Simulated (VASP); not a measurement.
# GaP (F-43m) in VASP: a series of runs

The runs below take GaP through single point, with HSE06, PBE.

All numbers are computed with VASP 6.6.1; they aren't measurements. Logs are shortened: lines on timing, memory, paths and dates and some standing lists are left out, and cuts for length are marked.

**Experimental background.**

“Stacking defects in GaP nanowires: Electronic structure and optical properties”, 2018, arxiv:1810.01194 quotes, for a bulk crystal of GaP at 10 K: band gap 2.34 eV (indirect).

How close the calculation comes is told below.

### 1 The crystal as given

Symmetry: F-43m, No. 216, cubic system. The conventional cell has a = 5.451 Å, b = 5.451 Å, c = 5.451 Å, α = 90.00°, β = 90.00°, γ = 90.00°. Ga (site symmetry -43m) is surrounded by 4 P at 2.36 Å. P (site symmetry -43m) is surrounded by 4 Ga at 2.36 Å.

### 2 Single point, HSE06

The input, POSCAR:

```
GaP
1.0
    0.0000000000      2.7252500000      2.7252500000
    2.7252500000      0.0000000000      2.7252500000
    2.7252500000      2.7252500000      0.0000000000
Ga P
1 1
Direct
    0.0000000000      0.0000000000      0.0000000000
    0.7500000000      0.7500000000      0.7500000000
```

The input, INCAR.step1:

```
SYSTEM = GaP
ALGO = Normal ; EDIFF = 1E-5
ENCUT = 350 ; GGA = PE
ISIF = 2 ; ISMEAR = 0
LASPH = .True. ; LCHARG = .False.
LREAL = .False. ; LWAVE = .True.
NBANDS = 17 ; NELM = 100
NKRED = 3 ; PREC = Accurate
SIGMA = 0.01
```

The input, INCAR.step2:

```
SYSTEM = GaP
ALGO = Normal ; EDIFF = 1E-6
ENCUT = 350 ; GGA = PE
HFSCREEN = 0.2 ; ISIF = 2
ISMEAR = 0 ; ISTART = 1
LASPH = .True. ; LCHARG = .False.
LHFCALC = .True. ; LREAL = .False.
LWAVE = .False. ; NBANDS = 17
NELM = 100 ; NKRED = 3
PREC = Accurate ; PRECFOCK = Fast
SIGMA = 0.01
```

The input, KPOINTS:

```
k-points
0
Gamma
  6 6 6
  0 0 0
```

Potentials or basis: VASP PAW PBE potentials, release 64 (Ga_d, P).

The run is started by

```bash
> cat potpaw_PBE.64/Ga_d/POTCAR potpaw_PBE.64/P/POTCAR > POTCAR
> cp INCAR.step1 INCAR
> mpirun -np 1 vasp_std > vasp.out
> cp INCAR.step2 INCAR
> mpirun -np 1 vasp_std > vasp.out
```

OUTCAR:

```text
SYSTEM = GaP
   EDIFF = 1E-6
   ENCUT = 350
   GGA = PE
   HFSCREEN = 0.2
   ISIF = 2
   ISMEAR = 0
   ISTART = 1
   LASPH = .True.
   LHFCALC = .True.
   LREAL = .False.
   NELM = 100
   NKRED = 3
   PREC = Accurate
   PRECFOCK = Fast

 Found     16 irreducible k-points:

 Following reciprocal coordinates:
            Coordinates               Weight
  0.000000  0.000000  0.000000      1.000000
  0.166667  0.000000  0.000000      8.000000
  0.333333  0.000000  0.000000      8.000000
  0.500000  0.000000  0.000000      4.000000
  0.166667  0.166667  0.000000      6.000000
  0.333333  0.166667  0.000000     24.000000
   k-points           NKPTS =     16   k-points in BZ     NKDIM =    216   number of bands    NBANDS=     17
   number of dos      NEDOS =    301   number of ions     NIONS =      2
   total plane-waves  NPLWV =  13824
   dimension x,y,z NGX =    24 NGY =   24 NGZ =   24
   dimension x,y,z NGXF=    48 NGYF=   48 NGZF=   48
   ions per type =               1   1
   NGX,Y,Z   is equivalent  to a cutoff of  10.35, 10.35, 10.35 a.u.
   NGXF,Y,Z  is equivalent  to a cutoff of  20.70, 20.70, 20.70 a.u.
 SYSTEM =  GaP
   PREC   = accura    normal or accurate (medium, high low for compatibility)
   ISTART =      1    job   : 0-new  1-cont  2-samecut
   ICHARG =      0    charge: 1-file 2-atom 10-const
   ISPIN  =      1    spin polarized calculation?
   LNONCOLLINEAR =      F non collinear calculations
   LSORBIT =      F    spin-orbit coupling
   LASPH  =      T    aspherical Exc in radial PAW
   ENCUT  =  350.0 eV  25.72 Ry    5.07 a.u.   5.88  5.88  5.88*2*pi/ulx,y,z
   NELM   =    100;   NELMIN=  2; NELMDL=  0     # of ELM steps
   EDIFF  = 0.1E-05   stopping-criterion for ELM
   LREAL  =      F    real-space projection
   EDIFFG = 0.1E-04   stopping-criterion for IOM
   NSW    =      0    number of steps for IOM
   IBRION =     -1    ionic relax: 0-MD 1-quasi-New 2-CG
   NFREE  =      0    steps in history (QN), initial steepest desc. (CG)
   ISIF   =      2    stress and relaxation
   ISYM   =      3    0-nonsym 1-usesym 2-fastsym
   POTIM  = 0.5000    time-step for ionic-motion
   TEBEG  =    0.0;   TEEND  =   0.0 temperature during run
   PSTRESS=    0.0 pullay stress
   NELECT =      18.0000    total number of electrons
   NUPDOWN=      -1.0000    fix difference up-down
   EMIN   =  10.00;   EMAX   =-10.00  energy-range for DOS
   EFERMI =   0.00;   METHOD = LEGACY
   ISMEAR =     0;   SIGMA  =   0.01  broadening in eV -4-tet -1-fermi 0-gaus
   EFERMI_NEDOS =   21; number of points for ismear=-14 and -15
   IALGO  =     38    algorithm
   IMIX   =      1    mixing-type and parameters
     AMIX     =   0.40;   BMIX     =  1.00
     AMIX_MAG =   1.60;   BMIX_MAG =  1.00
  volume/ion in A,a.u.               =      20.24       136.59
  Fermi-wavevector in a.u.,A,eV,Ry     =   1.249538  2.361284 21.243377  1.561344
  Thomas-Fermi vector in A             =   2.383574
   LORBIT       =      0    0 simple, 1 ext, 2 COOP (PROOUT), +10 PAW based schemes
   GGA     = PE    functional components
   LHFCALC =     T    Hartree Fock is set to
   PRECFOCK=fast      Normal, Fast or Accurate (Low or Medium for compatibility)
   ENCUT4O =  -1.0   cutoff for four orbital integrals eV
   NKREDX  =     3    reduce k-point grid by
   NKREDY  =     3    reduce k-point grid by
   NKREDZ  =     3    reduce k-point grid by
   AEXX    =    0.2500 exact exchange contribution
   HFSCREEN=    0.2000 screening length (either q_TF or 0.3 A-1)
   HFSCREENC=   0.2000 screening length for correlation (either q_TF or 0.3 A-1)
   ENCUTFOCK=  -1.0 apply spherical cutoff to Coloumb kernel
   IVDW    =     0    specifies the selected vdW correction
   LEPSILON=     F    determine dielectric tensor
   LRPA    =     F    only Hartree local field effects (RPA)
 non-spin polarized calculation
 Gauss-broadening in eV      SIGMA  =   0.01
  energy-cutoff  :      350.00
  volume of cell :       40.48
 maximum number of plane-waves:       620
  NGX = 14; NGY = 14; NGZ = 14

 number of electron      17.9999982 magnetization

 Free energy of the ion-electron system (eV)
  ---------------------------------------------------
  ext. energy  EPLUGINS =         0.00000000
  ---------------------------------------------------
  free energy    TOTEN  =       -11.07619563 eV

  energy without entropy =      -11.07619563  energy(sigma->0) =      -11.07619563

 E-fermi :   3.9857     XC(G=0):  -8.1535

 val. band max:        3.8708051001   @ k =   0.0000   0.0000   0.0000
 cond. band min:       6.6909718161   @ k =   0.5000   0.5000   0.0000
 fundamental gap:      2.8201667160
 Fermi energy:         3.9857313673

 k-point     1 :       0.0000    0.0000    0.0000
  band No.  band energies     occupation
      1     -12.8503      2.00000
      2     -12.8503      2.00000
      3     -12.8503      2.00000
      4     -12.7403      2.00000
      5     -12.7403      2.00000
      6      -9.5927      2.00000
      7       3.8708      2.00000
      8       3.8708      2.00000
      9       3.8708      2.00000
     10       7.2106      0.00000
     11       9.1206      0.00000
     12       9.1206      0.00000
     13       9.1206      0.00000
     14      14.1717      0.00000
     15      15.1277      0.00000
     16      15.1277      0.00000
     17      17.8321      0.00000

 k-point     2 :       0.1667    0.0000    0.0000
  band No.  band energies     occupation
      1     -12.8584      2.00000
      2     -12.8450      2.00000
      3     -12.8450      2.00000
      4     -12.7460      2.00000
      5     -12.7460      2.00000
      6      -9.1968      2.00000
      7       1.5235      2.00000
      8       3.5199      2.00000
      9       3.5200      2.00000
     10       7.7807      0.00000
     11       9.6552      0.00000
     12       9.6552      0.00000
     13      10.3377      0.00000
     14      14.2210      0.00000
     15      14.2210      0.00000
     16      15.4372      0.00000
     17      17.1290      0.00000

 k-point     3 :       0.3333    0.0000    0.0000
  band No.  band energies     occupation
      1     -12.8867      2.00000
      2     -12.8324      2.00000
      3     -12.8324      2.00000
      4     -12.7438      2.00000
      5     -12.7438      2.00000
      6      -8.2286      2.00000
      7      -1.3792      2.00000
      8       2.9768      2.00000
      9       2.9768      2.00000
     10       7.2093      0.00000
     11      10.0256      0.00000
     12      10.0256      0.00000
     13      12.9293      0.00000
     14      14.9233      0.00000
     15      14.9233      0.00000
     16      15.0076      0.00000
     17      20.3784      0.00000

 k-point     4 :       0.5000    0.0000    0.0000
  band No.  band energies     occupation
      1     -12.9095      2.00000
      2     -12.8255      2.00000
      3     -12.8254      2.00000
      4     -12.7346      2.00000
      5     -12.7346      2.00000
      6      -7.4167      2.00000
      7      -2.9797      2.00000
      8       2.7331      2.00000
      9       2.7331      2.00000
     10       6.9120      0.00000
     11       9.9373      0.00000
     12       9.9373      0.00000
     13      13.5300      0.00000
     14      16.3461      0.00000
     15      17.1712      0.00000
     16      17.1712      0.00000
     17      19.1466      0.00000

 k-point     5 :       0.1667    0.1667    0.0000
  band No.  band energies     occupation
      1     -12.8739      2.00000
      2     -12.8353      2.00000
      3     -12.8353      2.00000
      4     -12.7498      2.00000
      5     -12.7476      2.00000
      6      -9.0651      2.00000
      7       1.7138      2.00000
      8       2.8766      2.00000
      9       2.8766      2.00000
     10       7.9846      0.00000
     11       9.1455      0.00000
     12      10.6893      0.00000
     13      10.6893      0.00000
     14      12.8143      0.00000
     15      15.5534      0.00000
     16      16.3054      0.00000
     17      18.8098      0.00000

 k-point     6 :       0.3333    0.1667    0.0000
  band No.  band energies     occupation
      1     -12.8979      2.00000
      2     -12.8240      2.00000
      3     -12.8198      2.00000
      4     -12.7561      2.00000
      5     -12.7428      2.00000
      6      -8.2732      2.00000
      7      -0.5729      2.00000
      8       2.1503      2.00000
      9       2.3084      2.00000
     10       7.9978      0.00000
     11       9.5327      0.00000
     12      10.9489      0.00000
     13      11.4609      0.00000
     14      14.4764      0.00000
     15      16.1000      0.00000
     16      17.0339      0.00000
     17      19.6601      0.00000

 [... further k-points ...]
[... 5 lines left out ...]
  --------------------------------------------------------------------------------------
  -------------------------------------------------------------------------------------
  Total       -0.1302756     -0.1302756     -0.1302756     -0.0000000     -0.0000000     -0.0000000
  in kB       -5.1561409     -5.1561409     -5.1561409     -0.0000000     -0.0000000     -0.0000000
  external PRESSURE =      -5.1561409 kB  Pullay stress =       0.0000000 kB

 VOLUME and BASIS-vectors are now :
 -----------------------------------------------------------------------------
  energy-cutoff  :      350.00
  volume of cell :       40.48
      direct lattice vectors                 reciprocal lattice vectors
     0.000000000  2.725250000  2.725250000    -0.183469406  0.183469406  0.183469406
     2.725250000  0.000000000  2.725250000     0.183469406 -0.183469406  0.183469406
     2.725250000  2.725250000  0.000000000     0.183469406  0.183469406 -0.183469406

 POSITION                                       TOTAL-FORCE (eV/Angst)
 -----------------------------------------------------------------------------------
      0.00000      0.00000      0.00000        -0.000000     -0.000000     -0.000000
      4.08788      4.08788      4.08788         0.000000      0.000000      0.000000
 -----------------------------------------------------------------------------------
    total drift:                               -0.000056     -0.000043     -0.000031

  FREE ENERGIE OF THE ION-ELECTRON SYSTEM (eV)
  ---------------------------------------------------
  free  energy   TOTEN  =       -11.0761956281 eV

  energy  without entropy=      -11.0761956281  energy(sigma->0) =      -11.07619563
```

It took 64 s on 1 thread of Intel Xeon Platinum 8259CL at 2.50GHz (Skylake/Cascade Lake), shared host; peak memory 0.25 GiB.

These settings aren't checked as converged: the numbers below hold their error.

What came out:

```yaml
Free_energy: -11.0762 eV
Pressure: -0.5 GPa
Band_gap_on_the_k_mesh: 2.82 eV, indirect (least direct gap 3.34 eV)
```

Caveat: the cutoff is under 1.25 times the usual one of these potentials, so pressure, stress and relaxed cells hold a basis-set (Pulay) error; the PAW data sets were made with another functional, which shifts forces and pressure a little.

### 3 Single point, HSE06

POSCAR is that of step 2.

The input, INCAR.step1:

```
SYSTEM = GaP
ALGO = Normal ; EDIFF = 1E-5
ENCUT = 500 ; GGA = PE
ISIF = 2 ; ISMEAR = 0
LASPH = .True. ; LCHARG = .False.
LREAL = .False. ; LWAVE = .True.
NBANDS = 17 ; NELM = 100
NKRED = 1 ; PREC = Accurate
SIGMA = 0.01
```

The input, INCAR.step2:

```
SYSTEM = GaP
ALGO = Normal ; EDIFF = 1E-6
ENCUT = 500 ; GGA = PE
HFSCREEN = 0.2 ; ISIF = 2
ISMEAR = 0 ; ISTART = 1
LASPH = .True. ; LCHARG = .False.
LHFCALC = .True. ; LREAL = .False.
LWAVE = .False. ; NBANDS = 17
NELM = 100 ; NKRED = 1
PREC = Accurate ; PRECFOCK = Fast
SIGMA = 0.01
```

KPOINTS is that of step 2.

Potentials or basis: VASP PAW PBE potentials, release 64 (Ga_d, P).

The run is started by

```bash
> cat potpaw_PBE.64/Ga_d/POTCAR potpaw_PBE.64/P/POTCAR > POTCAR
> cp INCAR.step1 INCAR
> mpirun -np 1 vasp_std > vasp.out
> cp INCAR.step2 INCAR
> mpirun -np 1 vasp_std > vasp.out
```

OUTCAR:

```text
SYSTEM = GaP
   EDIFF = 1E-6
   ENCUT = 500
   GGA = PE
   HFSCREEN = 0.2
   ISIF = 2
   ISMEAR = 0
   ISTART = 1
   LASPH = .True.
   LHFCALC = .True.
   LREAL = .False.
   NELM = 100
   NKRED = 1
   PREC = Accurate
   PRECFOCK = Fast

 Found     16 irreducible k-points:

 Following reciprocal coordinates:
            Coordinates               Weight
  0.000000  0.000000  0.000000      1.000000
[... 205 lines left out ...]
     17      19.6748      0.00000

 [... further k-points ...]

------------------------ aborting loop because EDIFF is reached ----------------------------------------

  FORCE on cell =-STRESS in cart. coord.  units (eV):
  Direction    XX          YY          ZZ          XY          YZ          ZX
  --------------------------------------------------------------------------------------
  -------------------------------------------------------------------------------------
  Total        0.1378888      0.1378888      0.1378888      0.0000000      0.0000000      0.0000000
  in kB        5.4574587      5.4574587      5.4574587      0.0000000      0.0000000      0.0000000
  external PRESSURE =       5.4574587 kB  Pullay stress =       0.0000000 kB

 VOLUME and BASIS-vectors are now :
 -----------------------------------------------------------------------------
  energy-cutoff  :      500.00
  volume of cell :       40.48
      direct lattice vectors                 reciprocal lattice vectors
     0.000000000  2.725250000  2.725250000    -0.183469406  0.183469406  0.183469406
     2.725250000  0.000000000  2.725250000     0.183469406 -0.183469406  0.183469406
     2.725250000  2.725250000  0.000000000     0.183469406  0.183469406 -0.183469406

 POSITION                                       TOTAL-FORCE (eV/Angst)
 -----------------------------------------------------------------------------------
      0.00000      0.00000      0.00000        -0.000000     -0.000000     -0.000000
      4.08788      4.08788      4.08788         0.000000      0.000000      0.000000
 -----------------------------------------------------------------------------------
    total drift:                                0.000035      0.000038      0.000025

  FREE ENERGIE OF THE ION-ELECTRON SYSTEM (eV)
  ---------------------------------------------------
  free  energy   TOTEN  =       -10.8100719892 eV

  energy  without entropy=      -10.8100719892  energy(sigma->0) =      -10.81007199
```

Run time: 16 min. Hardware: 1 thread of Intel Xeon Platinum 8259CL at 2.50GHz (Skylake/Cascade Lake), shared host; peak memory 0.27 GiB.

The run converged, but some of its settings lie outside the range that counts as converged, so its numbers aren't taken as properties of the crystal.

What came out:

```
Free energy            : -10.8101 eV
Pressure               : 0.5 GPa
Band gap on the k mesh : 2.31 eV, indirect (least direct gap 2.81 eV)
```

Caveat: the PAW data sets were made with another functional, which shifts forces and pressure a little.

(Continued in part 2 of 2.)
